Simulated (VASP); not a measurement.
Input of a VASP 6.6.1 run:

File INCAR:

```
SYSTEM = NbRu
PREC = Accurate ; ENCUT = 520
EDIFF = 1E-6 ; ISMEAR = -1
SIGMA = 0.05 ; LREAL = .FALSE.
LASPH = .TRUE. ; NELM = 100
ALGO = Normal ; ISIF = 2
LWAVE = .FALSE. ; LCHARG = .FALSE.
NBANDS = 20
```

KPOINTS

```
Automatic mesh
0
G
  11 11 10
  0 0 0
```

File POSCAR:

```
NbRu
1.0
    3.0394782115      0.0000000000      0.0000000000
    0.0000000000      3.0394782115      0.0000000000
    0.0000000000      0.0000000000      3.4244787849
Nb Ru
1 1
Direct
    0.0000000000      0.0000000000      0.0000000000
    0.5000000000      0.5000000000      0.5000000000
```

Potentials or basis: VASP PAW LDA potentials, release 64 (Nb_sv, Ru_pv).

Command:

```bash
$ cat potpaw_LDA.64/Nb_sv/POTCAR potpaw_LDA.64/Ru_pv/POTCAR > POTCAR
$ mpirun -np 1 vasp_std > vasp.out
```

(1) What does it give for the band gap on the k mesh?

(2) Estimate the pressure.

Answers

(1) none (metal or under the smearing width).

(2) -9.7 GPa.

Run time: the LDA single point behind this (2 atoms in its input) needed 43 s (wall time) on one MPI rank of Intel Xeon Platinum 8559C (Emerald Rapids). The host was shared with other jobs, which can slow a run.
